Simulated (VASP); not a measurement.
Here is a VASP 6.6.1 calculation.

The input INCAR:

```
SYSTEM = Ca12Sn4H7
PREC     = Accurate       ! precision mode
ENCUT    = 520            ! plane-wave cutoff, eV
EDIFF    = 1E-6           ! SCF threshold, eV
ISMEAR   = -1             ! smearing method
SIGMA    = 0.05           ! smearing width, eV
LREAL    = Auto         
LASPH    = .True.         ! aspherical terms in the spheres
NELM     = 100            ! most SCF steps
ALGO     = Normal         ! electronic algorithm
ISIF     = 2              ! what is computed and relaxed
LWAVE    = .False.        ! write WAVECAR
LCHARG   = .False.        ! write CHGCAR
GGA      = PE             ! functional
NBANDS   = 108            ! bands
```

The input KPOINTS:

```
Automatic mesh
0
Gamma
  1 1 1
  0 0 0
```

The input POSCAR:

```
Ca12Sn4H7
1.0
    4.4330000000     -5.6855000000      0.0000000000
    4.4330000000      5.6855000000      0.0000000000
    0.0000000000      0.0000000000     10.4400000000
Ca Sn H
12 4 7
Direct
    0.8718264857      0.0787036293      0.1268199234
    0.0963938921      0.9202088600      0.3509291188
    0.8011414946      0.5576448804      0.1414080460
    0.1836205474      0.4402910249      0.3786015326
    0.5664918998      0.8512161985      0.3957567050
    0.4276991705      0.1512766923      0.1097892720
    0.9029370407      0.0637672228      0.6466187739
    0.1046193491      0.8650625819      0.8710440613
    0.8848391602      0.5522914511      0.6105459770
    0.1529671502      0.4102180517      0.8708812261
    0.5865055137      0.7568511297      0.8704406130
    0.4573204514      0.1798778342      0.6311302682
    0.2609560062      0.7094477835      0.1358141762
    0.6940467054      0.3106679348      0.3830363985
    0.2990506985      0.7614726491      0.6181609195
    0.7335031346      0.2771668406      0.8597701149
    0.8271914569      0.8280532984      0.2532088123
    0.8170762725      0.7888113882     -0.0196455939
    0.1885976389      0.1747905858      0.2728639847
    0.1858484079      0.2296264398      0.5608141762
    0.8001553088      0.7900770395      0.7398084291
    0.8391406805      0.8280598609      0.5025191571
    0.2123243850      0.1543347623      0.9119540230
```

Potentials or basis: VASP PAW PBE potentials, release 64 (Ca_sv, Sn_d, H).

Run with:

```sh
$ cat potpaw_PBE.64/Ca_sv/POTCAR potpaw_PBE.64/Sn_d/POTCAR potpaw_PBE.64/H/POTCAR > POTCAR
$ mpirun -np 1 vasp_gam > vasp.out
```

Problem. Estimate the pressure.

Solution. 2.6 GPa.

Problem. Predict the band gap on the k mesh.

Solution. None (metal or under the smearing width).

Problem. What does it give for the largest force?

Solution. 2.047 eV/Å.

Forces in eV/Å, atoms in the order of the input:
```
Ca   0.297 -0.239 -0.426
Ca  -0.834 -0.500  1.801
Ca   0.315 -0.021 -0.501
Ca  -0.109 -0.273  0.022
Ca   0.289 -0.636 -0.772
Ca   0.048  0.481 -0.026
Ca  -0.214  0.013 -1.156
Ca  -0.817 -0.024  0.527
Ca  -0.206  1.089  0.256
Ca   1.062  0.439  0.278
Ca  -0.754  1.153 -0.179
Ca   0.344  0.464  0.028
Sn   0.263 -0.516 -0.689
Sn  -0.295 -0.755 -0.622
Sn  -0.672 -0.406  0.490
Sn  -0.363  0.126  1.061
H   -0.257  0.272 -0.057
H    0.668 -0.349  0.903
H    0.581  0.493 -0.968
H   -0.153  0.284  0.006
H    0.549 -0.723 -0.175
H    0.077 -0.041 -0.119
H    0.184 -0.331  0.316
```

Run time: the PBE single point behind this (23 atoms in its input) took 72 s of wall time on one MPI rank of Intel Xeon Platinum 8488C (Sapphire Rapids). The host was shared with other jobs.
